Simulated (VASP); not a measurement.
# Li2HfN2 (P-3m1) in VASP: single point with PBEsol

Aim: the single point of Li2HfN2 with PBEsol.

Everything below comes from runs of VASP 6.6.1. Logs are shortened: lines on timing, memory, paths and dates and some standing lists are left out, and cuts for length are marked.

### 1 The structure

It takes space group P-3m1 (No. 164, trigonal). Conventional cell: a = 3.237 Å, b = 3.237 Å, c = 5.424 Å, α = 90.00°, β = 90.00°, γ = 120.00°. Around Li (site symmetry 3m) lie 4 N at 2.07 to 2.15 Å and 3 Li at 2.26 Å. Around Hf (site symmetry -3m) lie 6 N at 2.22 Å. N (site symmetry 3m) is surrounded by 4 Li at 2.07 to 2.15 Å and 3 Hf at 2.22 Å.

The cell comes from a database or a generator and needn't be the stable form of this composition.

### 2 Single point, PBEsol

INCAR reads:

```
SYSTEM = Li2HfN2
ALGO = Normal
EDIFF = 1E-6
ENCUT = 520
GGA = PS
ISIF = 2
ISMEAR = 0
LASPH = .True.
LCHARG = .False.
LREAL = .False.
LUSENCCL = .False.
LWAVE = .False.
NBANDS = 21
NELM = 80
PREC = Accurate
SIGMA = 0.01
```

KPOINTS reads:

```
k-points
0
Gamma
  3 3 2
  0 0 0
```

POSCAR reads:

```
Li2HfN2
1.0
    3.2371209533      0.0000000000      0.0000000000
   -1.6185604767      2.8034289807      0.0000000000
    0.0000000000      0.0000000000      5.4235951800
Li Hf N
2 1 2
Direct
    0.6666666667      0.3333333333      0.3827885700
    0.3333333333      0.6666666667      0.6172114300
    0.0000000000      0.0000000000      0.0000000000
    0.6666666667      0.3333333333      0.7793848600
    0.3333333333      0.6666666667      0.2206151400
```

Potentials or basis: VASP PAW PBE potentials, release 64 (Li_sv, Hf_pv, N).

Launch:

```sh
> cat potpaw_PBE.64/Li_sv/POTCAR potpaw_PBE.64/Hf_pv/POTCAR potpaw_PBE.64/N/POTCAR > POTCAR
> mpirun -np 1 vasp_std > vasp.out
```

OUTCAR:

```text
SYSTEM = Li2HfN2
   EDIFF = 1E-6
   ENCUT = 520
   GGA = PS
   ISIF = 2
   ISMEAR = 0
   LASPH = .True.
   LREAL = .False.
   NELM = 80
   PREC = Accurate

 ion  position               nearest neighbor table
   1  0.667  0.333  0.383-   5 2.07   5 2.07   5 2.07   4 2.15   2 2.26   2 2.26   2 2.26   3 2.79
                             3 2.79   3 2.79
   2  0.333  0.667  0.617-   4 2.07   4 2.07   4 2.07   5 2.15   1 2.26   1 2.26   1 2.26   3 2.79
                             3 2.79   3 2.79
   3  0.000  0.000  0.000-   4 2.22   5 2.22   4 2.22   5 2.22   4 2.22   5 2.22   1 2.79   2 2.79
                             2 2.79   1 2.79   1 2.79   2 2.79
   4  0.667  0.333  0.779-   2 2.07   2 2.07   2 2.07   1 2.15   3 2.22   3 2.22   3 2.22
   5  0.333  0.667  0.221-   1 2.07   1 2.07   1 2.07   2 2.15   3 2.22   3 2.22   3 2.22

  LATTYP: Found a hexagonal cell.
 ALAT       =     3.2371209533
 C/A-ratio  =     1.6754379148

  Lattice vectors:

 A1 = (   3.2371209533,   0.0000000000,   0.0000000000)
 A2 = (  -1.6185604767,   2.8034289807,   0.0000000000)
 A3 = (   0.0000000000,   0.0000000000,   5.4235951800)

Analysis of symmetry for initial positions (statically):
=====================================================================
 Subroutine PRICEL returns:
 Original cell was already a primitive cell.

 Routine SETGRP: Setting up the symmetry group for a
 hexagonal supercell.

 Subroutine GETGRP returns: Found 12 space group operations
 (whereof 12 operations were pure point group operations)
 out of a pool of 24 trial point group operations.

The static configuration has the point symmetry D_3d.

Analysis of symmetry for dynamics (positions and initial velocities):
=====================================================================
 Subroutine PRICEL returns:
 Original cell was already a primitive cell.

 Routine SETGRP: Setting up the symmetry group for a
 hexagonal supercell.

 Subroutine GETGRP returns: Found 12 space group operations
 (whereof 12 operations were pure point group operations)
 out of a pool of 24 trial point group operations.

The dynamic configuration has the point symmetry D_3d.

 Subroutine INISYM returns: Found 12 space group operations
 (whereof 12 operations are pure point group operations),
 and found     1 'primitive' translations

----------------------------------------------------------------------------------------

                                     Primitive cell

  volume of cell :      49.2193

  direct lattice vectors                    reciprocal lattice vectors
     3.237120953  0.000000000  0.000000000     0.308916477  0.178353011 -0.000000000
    -1.618560477  2.803428981  0.000000000     0.000000000  0.356706022  0.000000000
     0.000000000  0.000000000  5.423595180     0.000000000 -0.000000000  0.184379543

  length of vectors
     3.237120953  3.237120953  5.423595180     0.356706022  0.356706022  0.184379543

  position of ions in fractional coordinates (direct lattice)
     0.666666667  0.333333333  0.382788570
     0.333333333  0.666666667  0.617211430
     0.000000000  0.000000000  0.000000000
     0.666666667  0.333333333  0.779384860
     0.333333333  0.666666667  0.220615140

  ion indices of the primitive-cell ions
   primitive index   ion index
                 1           1
                 2           2
                 3           3
                 4           4
                 5           5

----------------------------------------------------------------------------------------

 KPOINTS: k-points

Automatic generation of k-mesh.
 Grid dimensions read from file:
 generate k-points for:    3    3    2

 Generating k-lattice:

  Cartesian coordinates                     Fractional coordinates (reciprocal lattice)
     0.102972159  0.059451004 -0.000000000     0.333333333  0.000000000  0.000000000
     0.000000000  0.118902007  0.000000000     0.000000000  0.333333333  0.000000000
     0.000000000 -0.000000000  0.092189771     0.000000000  0.000000000  0.500000000

  Length of vectors
     0.118902007  0.118902007  0.092189771

  Shift w.r.t. Gamma in fractional coordinates (k-lattice)
     0.000000000  0.000000000  0.000000000

 Subroutine IBZKPT returns following result:
 ===========================================

 Found      6 irreducible k-points:

 Following reciprocal coordinates:
            Coordinates               Weight
  0.000000  0.000000  0.000000      1.000000
  0.333333  0.000000  0.000000      6.000000
  0.333333  0.333333  0.000000      2.000000
  0.000000  0.000000  0.500000      1.000000
  0.333333  0.000000  0.500000      6.000000
  0.333333  0.333333  0.500000      2.000000
   k-points           NKPTS =      6   k-points in BZ     NKDIM =      6   number of bands    NBANDS=     21
   number of dos      NEDOS =    301   number of ions     NIONS =      5
   total plane-waves  NPLWV =  23040
   dimension x,y,z NGX =    24 NGY =   24 NGZ =   40
   dimension x,y,z NGXF=    48 NGYF=   48 NGZF=   80
   ions per type =               2   1   2
   NGX,Y,Z   is equivalent  to a cutoff of  12.33, 12.33, 12.26 a.u.
   NGXF,Y,Z  is equivalent  to a cutoff of  24.65, 24.65, 24.52 a.u.
 SYSTEM =  Li2HfN2
   PREC   = accura    normal or accurate (medium, high low for compatibility)
   ISTART =      0    job   : 0-new  1-cont  2-samecut
   ICHARG =      2    charge: 1-file 2-atom 10-const
   ISPIN  =      1    spin polarized calculation?
   LNONCOLLINEAR =      F non collinear calculations
   LSORBIT =      F    spin-orbit coupling
   LASPH  =      T    aspherical Exc in radial PAW
   ENCUT  =  520.0 eV  38.22 Ry    6.18 a.u.   6.02  6.02 10.08*2*pi/ulx,y,z
   NELM   =     80;   NELMIN=  2; NELMDL= -5     # of ELM steps
   EDIFF  = 0.1E-05   stopping-criterion for ELM
   LREAL  =      F    real-space projection
[... 7 lines left out ...]
   TEBEG  =    0.0;   TEEND  =   0.0 temperature during run
   PSTRESS=    0.0 pullay stress
   NELECT =      26.0000    total number of electrons
   NUPDOWN=      -1.0000    fix difference up-down
   EMIN   =  10.00;   EMAX   =-10.00  energy-range for DOS
   EFERMI =   0.00;   METHOD = LEGACY
   ISMEAR =     0;   SIGMA  =   0.01  broadening in eV -4-tet -1-fermi 0-gaus
   EFERMI_NEDOS =   21; number of points for ismear=-14 and -15
   IALGO  =     38    algorithm
   IMIX   =      4    mixing-type and parameters
     AMIX     =   0.40;   BMIX     =  1.00
     AMIX_MAG =   1.60;   BMIX_MAG =  1.00
  volume/ion in A,a.u.               =       9.84        66.43
  Fermi-wavevector in a.u.,A,eV,Ry     =   1.323389  2.500842 23.828661  1.751357
  Thomas-Fermi vector in A             =   2.453000
   LORBIT       =      0    0 simple, 1 ext, 2 COOP (PROOUT), +10 PAW based schemes
   GGA     = PS    functional components
   LHFCALC =     F    Hartree Fock is set to
   AEXX    =    0.0000 exact exchange contribution
   IVDW    =     0    specifies the selected vdW correction
   LEPSILON=     F    determine dielectric tensor
   LRPA    =     F    only Hartree local field effects (RPA)
 non-spin polarized calculation
 Gauss-broadening in eV      SIGMA  =   0.01
  energy-cutoff  :      520.00
  volume of cell :       49.22
 maximum number of plane-waves:      1350
   NGX = 13   NGY = 13   NGZ = 21

 number of electron      26.0000013 magnetization

 Free energy of the ion-electron system (eV)
  ---------------------------------------------------
  ext. energy  EPLUGINS =         0.00000000
  ---------------------------------------------------
  free energy    TOTEN  =       -37.89726099 eV

  energy without entropy =      -37.89726099  energy(sigma->0) =      -37.89726099

 E-fermi :   4.4877     XC(G=0): -11.2563

 val. band max:        4.3007492543   @ k =   0.0000   0.0000   0.0000
 cond. band min:       6.2675429692   @ k =   0.3333   0.0000   0.5000
 fundamental gap:      1.9667937149
 Fermi energy:         4.4877320727

 k-point     1 :       0.0000    0.0000    0.0000
  band No.  band energies     occupation
      1     -39.5033      2.00000
      2     -39.2998      2.00000
      3     -25.5765      2.00000
      4     -25.1366      2.00000
      5     -25.1366      2.00000
      6      -9.7377      2.00000
      7      -7.7629      2.00000
      8      -0.7072      2.00000
      9       1.4176      2.00000
     10       1.4176      2.00000
     11       3.8700      2.00000
     12       4.3007      2.00000
     13       4.3007      2.00000
     14       7.6918      0.00000
     15       7.6918      0.00000
     16       8.1180      0.00000
     17       8.8630      0.00000
     18      11.6979      0.00000
     19      11.6979      0.00000
     20      11.9377      0.00000
     21      13.2646      0.00000

 k-point     2 :       0.3333    0.0000    0.0000
  band No.  band energies     occupation
      1     -39.4528      2.00000
      2     -39.3354      2.00000
      3     -25.6294      2.00000
      4     -25.4738      2.00000
      5     -25.2424      2.00000
      6      -8.6855      2.00000
      7      -8.0450      2.00000
      8       0.0037      2.00000
      9       0.9731      2.00000
     10       1.1893      2.00000
     11       1.8236      2.00000
     12       3.1113      2.00000
     13       3.4031      2.00000
     14       6.5642      0.00000
     15       9.5947      0.00000
     16       9.6555      0.00000
     17      10.4714      0.00000
     18      12.5859      0.00000
     19      12.7849      0.00000
     20      13.2437      0.00000
     21      15.1745      0.00000

 k-point     3 :       0.3333    0.3333    0.0000
  band No.  band energies     occupation
      1     -39.3905      2.00000
      2     -39.3905      2.00000
      3     -25.5831      2.00000
      4     -25.5831      2.00000
      5     -25.4242      2.00000
      6      -8.1269      2.00000
      7      -8.1269      2.00000
      8       0.0767      2.00000
      9       0.8524      2.00000
     10       0.8524      2.00000
     11       2.0447      2.00000
     12       2.0447      2.00000
     13       2.9149      2.00000
     14       7.5902      0.00000
     15       9.3138      0.00000
     16       9.3138      0.00000
     17      11.5180      0.00000
     18      12.5203      0.00000
     19      12.5203      0.00000
     20      15.6284      0.00000
     21      15.6293      0.00000

 k-point     4 :       0.0000    0.0000    0.5000
  band No.  band energies     occupation
      1     -39.5041      2.00000
      2     -39.2993      2.00000
      3     -25.5761      2.00000
      4     -25.1366      2.00000
      5     -25.1366      2.00000
      6      -9.6800      2.00000
      7      -7.9110      2.00000
      8       0.3151      2.00000
      9       1.4900      2.00000
     10       1.4900      2.00000
     11       2.1953      2.00000
     12       4.1017      2.00000
     13       4.1017      2.00000
     14       7.6013      0.00000
     15       7.6013      0.00000
     16       8.5775      0.00000
     17      10.6203      0.00000
     18      11.2869      0.00000
     19      11.4089      0.00000
     20      12.4893      0.00000
     21      12.4893      0.00000

 k-point     5 :       0.3333    0.0000    0.5000
  band No.  band energies     occupation
      1     -39.4528      2.00000
      2     -39.3354      2.00000
      3     -25.6297      2.00000
      4     -25.4741      2.00000
      5     -25.2423      2.00000
      6      -8.6679      2.00000
      7      -8.0663      2.00000
      8       0.0444      2.00000
      9       0.6437      2.00000
     10       1.6551      2.00000
     11       1.9105      2.00000
     12       3.3066      2.00000
     13       3.3372      2.00000
     14       6.2675      0.00000
     15       8.6767      0.00000
     16       9.7453      0.00000
     17      10.3881      0.00000
     18      12.0389      0.00000
     19      12.3176      0.00000
     20      14.2036      0.00000
     21      15.3388      0.00000

 k-point     6 :       0.3333    0.3333    0.5000
  band No.  band energies     occupation
      1     -39.3904      2.00000
      2     -39.3904      2.00000
      3     -25.5833      2.00000
      4     -25.5833      2.00000
      5     -25.4249      2.00000
      6      -8.1310      2.00000
      7      -8.1310      2.00000
      8       0.8004      2.00000
      9       0.8007      2.00000
     10       0.8007      2.00000
     11       1.8282      2.00000
     12       2.2353      2.00000
     13       2.2353      2.00000
     14       8.3597      0.00000
     15       8.8403      0.00000
     16       8.8403      0.00000
     17      10.1062      0.00000
     18      13.2948      0.00000
     19      13.2948      0.00000
     20      14.2965      0.00000
     21      14.2965      0.00000

------------------------ aborting loop because EDIFF is reached ----------------------------------------

  FORCE on cell =-STRESS in cart. coord.  units (eV):
  Direction    XX          YY          ZZ          XY          YZ          ZX
  --------------------------------------------------------------------------------------
  -------------------------------------------------------------------------------------
  Total       -0.2573471     -0.2573471     -0.7329209      0.0000000      0.0000000     -0.0000000
  in kB       -8.3771089     -8.3771089    -23.8578840      0.0000000      0.0000000     -0.0000000
  external PRESSURE =     -13.5373673 kB  Pullay stress =       0.0000000 kB

 VOLUME and BASIS-vectors are now :
 -----------------------------------------------------------------------------
  energy-cutoff  :      520.00
  volume of cell :       49.22
      direct lattice vectors                 reciprocal lattice vectors
     3.237120953  0.000000000  0.000000000     0.308916477  0.178353011 -0.000000000
    -1.618560477  2.803428981  0.000000000     0.000000000  0.356706022  0.000000000
     0.000000000  0.000000000  5.423595180     0.000000000 -0.000000000  0.184379543

 POSITION                                       TOTAL-FORCE (eV/Angst)
 -----------------------------------------------------------------------------------
      1.61856      0.93448      2.07609         0.000000     -0.000000     -0.024114
     -0.00000      1.86895      3.34750         0.000000      0.000000      0.024114
      0.00000      0.00000      0.00000         0.000000     -0.000000      0.000000
      1.61856      0.93448      4.22707        -0.000000      0.000000      0.195465
     -0.00000      1.86895      1.19653        -0.000000     -0.000000     -0.195465
 -----------------------------------------------------------------------------------
    total drift:                                0.000000      0.000000      0.000000

  FREE ENERGIE OF THE ION-ELECTRON SYSTEM (eV)
  ---------------------------------------------------
  free  energy   TOTEN  =       -37.8972609945 eV

  energy  without entropy=      -37.8972609945  energy(sigma->0) =      -37.89726099
```

Run time: 15 s. Hardware: 1 × NVIDIA H100 80GB with 1 thread of Intel Xeon Platinum 8481C at 2.70GHz (Sapphire Rapids), shared host; peak memory 1.1 GiB.

What came out:

```yaml
Free_energy: -37.8973 eV
Largest_force: 0.195 eV/Å
Band_gap_on_the_k_mesh: 1.97 eV, indirect (least direct gap 2.93 eV)
```

Forces in eV/Å, atoms in the order of the input:
```
Li   0.000  0.000 -0.024
Li   0.000  0.000  0.024
Hf   0.000  0.000  0.000
N    0.000  0.000  0.195
N    0.000  0.000 -0.195
```

Caveat: the k mesh is coarse (spacing up to 0.75 Å⁻¹), so the values aren't converged; the cutoff is under 1.25 times the usual one of these potentials, so pressure, stress and relaxed cells hold a basis-set (Pulay) error; the PAW data sets were made with another functional, which shifts forces and pressure a little; spin-orbit coupling is left out, which moves the levels of the heavy elements; an odd mesh through Γ misses points on the zone boundary, where band edges often lie.
